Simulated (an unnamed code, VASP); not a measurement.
# BPO4 in two plane-wave programs, part 3 of 3

Aim: how closely do two programs agree when they are given the same cell, functional and k mesh? The cell is taken from a series of runs on this material, whose earlier steps may have relaxed, scaled, displaced or heated it; both programs get it as it stands.

VASP 6.6.1 and the unnamed code.

So far: Set-up; the unnamed code: dielectric response, PBEsol; VASP: dielectric response, PBEsol; Side by side.

## Step 5: VASP: dielectric response, PBE

Level of this step: PBE; plane waves and PAW (B, P, O) (VASP).

The response to a field tests empty states and converges slowly with the mesh. The cell compared in this pair holds 65.98 Å³, against 63.87 Å³ for the pair before.

INCAR reads:

```
SYSTEM = BPO4
PREC = Accurate
ENCUT = 520
EDIFF = 1E-08
NELM = 120
ISMEAR = 0
SIGMA = 0.01
LREAL = .FALSE.
ALGO = Normal
GGA = PE
NBANDS = 22
LORBIT = 11
LWAVE = .FALSE.
LCHARG = .FALSE.
ISIF = 2
LEPSILON = .TRUE.
LASPH = .TRUE.
GGA_COMPAT = .FALSE.
EFERMI = MIDGAP
KPAR = 2
```

POSCAR reads:

```
BPO4
1.0
   -2.2177196159      2.2177196159      3.3540339507
    2.2177196159     -2.2177196159      3.3540339507
    2.2177196159      2.2177196159     -3.3540339507
B P O
1 1 4
Direct
    0.2500000000      0.7500000000      0.5000000000
    0.0000000000      0.0000000000      0.0000000000
    0.2595310132      0.3858058062      0.3914391515
    0.6141941938      0.0056333452      0.8737252070
    0.9943666548      0.8680918618      0.6085608485
    0.1319081382      0.7404689868      0.1262747930
```

KPOINTS reads:

```
Automatic mesh
0
Gamma
6 6 6
0 0 0
```

The projector-augmented-wave data sets are B, P and O (PBE family, release 64).

Launch:

```bash
> mpirun -np 2 vasp_std
```

Numbers of over 12 decimals in the logs are rounded to 6 here.

What it wrote:

```text
[banner, memory and clock lines left out]
running    2 mpi-ranks, on    1 nodes
[...]
LDA part: xc-table for (Slater+PW92), standard interpolation
 POSCAR, INCAR and KPOINTS ok, starting setup
[...]
entering main loop
       N       E                     dE             d eps       ncg     rms          rms(c)
DAV:   1     0.186427865090E+03    0.18643E+03   -0.17560E+04  1584   0.136E+03
DAV:   2    -0.402351492206E+02   -0.22666E+03   -0.21860E+03  2150   0.314E+02
DAV:   3    -0.503400116509E+02   -0.10105E+02   -0.10067E+02  2010   0.702E+01
DAV:   4    -0.504372747789E+02   -0.97263E-01   -0.97207E-01  1962   0.773E+00
[...]
DAV:  13    -0.457484879721E+02   -0.70583E-06   -0.47908E-07  1980   0.549E-03    0.464E-03
DAV:  14    -0.457484881184E+02   -0.14636E-06   -0.19110E-07  1980   0.320E-03    0.127E-03
DAV:  15    -0.457484881254E+02   -0.69617E-08   -0.95364E-09  1392   0.803E-04
   1 F= -.45748488E+02 E0= -.45748488E+02  d E =0.000000E+00
 Linear response reoptimize wavefunctions to high precision
[...]
RMM:  12    -0.317357076028E+00    0.33799E-06    0.42562E-07  7875   0.192E-04    0.189E-05
RMM:  13    -0.317356767301E+00    0.30873E-06    0.11386E-06  5235   0.964E-05    0.698E-06
 change of polarisation eV/A/(eV/A) component  2 :    -0.000     0.582    -0.000
 dielectric tensor                  component  2 :    -0.000     2.595    -0.000
 Linear response to external field, progress :
  Direction:   3
       N       E                     dE             d eps       ncg     rms          rms(c)
RMM:   1    -0.307168041326E+00   -0.30717E+00   -0.83539E-01  5510   0.301E+00
RMM:   2    -0.312098688590E+00   -0.49306E-02   -0.71820E-03  5222   0.492E-01    0.110E+00
RMM:   3    -0.301973964932E+00    0.10125E-01   -0.23352E-02  5275   0.907E-01    0.601E-01
RMM:   4    -0.309305193327E+00   -0.73312E-02   -0.45494E-03  5399   0.440E-01    0.236E-01
[...]
RMM:  11    -0.321661174889E+00    0.90297E-06   -0.28045E-06  4877   0.185E-04    0.232E-05
RMM:  12    -0.321661111876E+00    0.63013E-07   -0.20039E-06  4034   0.118E-04    0.117E-05
RMM:  13    -0.321660936996E+00    0.17488E-06   -0.15898E-06  2915   0.784E-05    0.323E-06
 change of polarisation eV/A/(eV/A) component  3 :    -0.027    -0.011     0.589
 dielectric tensor                  component  3 :    -0.073    -0.029     2.614
 Born effective charges drift removed
```

From OUTCAR (step 5):

```text
  Total       -0.2319617     -0.2319617     -0.1584470      0.0000002      0.0000000      0.0000000
  in kB       -5.6323054     -5.6323054     -3.8472812      0.0000038      0.0000000      0.0000000
  external PRESSURE =      -5.0372973 kB  Pullay stress =       0.0000000 kB

 POSITION                                       TOTAL-FORCE (eV/Angst)
 -----------------------------------------------------------------------------------
      2.21772      0.00000      1.67702         0.000000     -0.000000     -0.000000
      0.00000      0.00000      0.00000         0.000000     -0.000000     -0.000000
      1.14814      0.58806      0.85158        -0.092671     -0.054364     -0.066639
      0.58806      3.28729     -0.85158        -0.054364      0.092671      0.066639
      1.06958      1.62966      4.20562         0.092671      0.054364     -0.066639
      1.62966     -1.06958      2.50245         0.054364     -0.092671      0.066639
 -----------------------------------------------------------------------------------
    total drift:                               -0.000000     -0.000001     -0.000000

 MACROSCOPIC STATIC DIELECTRIC TENSOR (including local field effects in DFT)
 ------------------------------------------------------
           2.595297    -0.000000     0.000000
           0.000000     2.595297     0.000000
           0.000000     0.000000     2.614443
 ------------------------------------------------------

[... 1 part as in an earlier step ...]

[... 1 further part left out ...]
```

## Step 6: unnamed code: dielectric response, PBE

The same cell, functional and mesh now go to the unnamed code, which takes its cutoff from its data sets.

The cell is taken from a series of runs on this material, whose earlier steps may have relaxed, scaled, displaced or heated it; both programs get it as it stands.

input.yaml reads:

```yaml
crystal:
  lattice:
    - [-2.2177196159, 2.2177196159, 3.3540339507]
    - [2.2177196159, -2.2177196159, 3.3540339507]
    - [2.2177196159, 2.2177196159, -3.3540339507]
  atoms:
    - { symbol: B, position: [0.25, 0.75, 0.5] }
    - { symbol: P, position: [0.0, 0.0, 0.0] }
    - { symbol: O, position: [0.2595310132, 0.3858058062, 0.3914391515] }
    - { symbol: O, position: [0.6141941938, 0.0056333452, 0.873725207] }
    - { symbol: O, position: [0.9943666548, 0.8680918618, 0.6085608485] }
    - { symbol: O, position: [0.1319081382, 0.7404689868, 0.126274793] }
kpoints:
  mp_grid: { grid: [6, 6, 6] }
hamiltonian:
  xc: pbe
scf:
  occupations: { method: fixed }
output:
  eigenvalues: true
dielectric: {}
```

Launch:

```bash
> dft run input.yaml --threads 8 --pin off --max-ram 16384MiB --backend cpu --events-out ev --progress --plain --runs-dir out
```

What it wrote:

```text
[...]
Crystal: 6 atoms, lattice volume = 65.984 Å³
Basis set: ecut = 420 eV, 1307 PW (Γ), exchange–correlation on 64×64×64 points (8 copies of the dense FFT grid, shifted against one another)
Bands: 22, of which v1, the nominal top of the filled ones, is band 16 counted from 1 (15 counted from 0)
Symmetry: 4 space group operations
k-points: 112 of 216 (irreducible under 1 space group operation, time reversal used)
[...]
0.57822    2.76820    0.00000
         0.00000   -0.00000    2.87736
    site 1:
         3.72655    0.54749    0.00000
        -0.54749    3.72655   -0.00000
[...]
site 2:
[...]
site 3:
[...]
site 4:
[...]
0.94011    0.00550   -1.66081
    site 5:
        -1.05058    0.01482    0.00373
        -0.00054   -2.19680    0.96632
        -0.00550    0.94011   -1.66081
  Z* charge neutrality: 3.305e-5 e pre-enforcement
[...]
[key lines of the parts left out:]
SCF converged after 9 iterations
Free energy (F): -3185.154161 eV
Fermi energy:    2.413984 eV
```

It took 25 s on 8 threads of Arm Neoverse N1, shared host; peak memory 0.82 GiB.

## Step 7: Comparison

Compared:

| quantity | unnamed code | VASP | difference |
| --- | --- | --- | --- |
| ε∞ xx | 2.60 | 2.60 | +0.17 % |
| ε∞ yy | 2.60 | 2.60 | +0.17 % |
| ε∞ zz | 2.62 | 2.61 | +0.19 % |
| Born charge of B1 (mean of the diagonal) (e) | 2.80 | 2.80 | +0.01 |
| Born charge of P2 (mean of the diagonal) (e) | 3.74 | 3.70 | +0.04 |
| Born charge of O3 (mean of the diagonal) (e) | -1.64 | -1.62 | -0.01 |

## Step 8: What came out

```json
{
 "difference in ε∞ zz (dielectric response, PBEsol)": "0.20 %",
 "difference in ε∞ zz (dielectric response, PBE)": "0.19 %"
}
```

What this shows: The difference in ε∞ zz is 0.20 % (dielectric response, PBEsol), within the 5 % picked in this series as the mark of a large difference. Such differences can come from data sets, numerical settings and the points named under the comparisons, not from the functional's error against experiment.

[Lines on the potential files, build, host, timing and source positions are cut from VASP's logs without a mark.]

[Logs are printed without paths, hosts, clocks, repeated set-up lines and the standing remarks that a program may print on its own settings, such as how far it seeks lower states.]

[Hosts, paths, dates, database ids (printed as entryN), source tags and the programs' standing remarks are cut or masked in the printed files.]

[VASP runs that did not converge can be left out without a line of their own.]
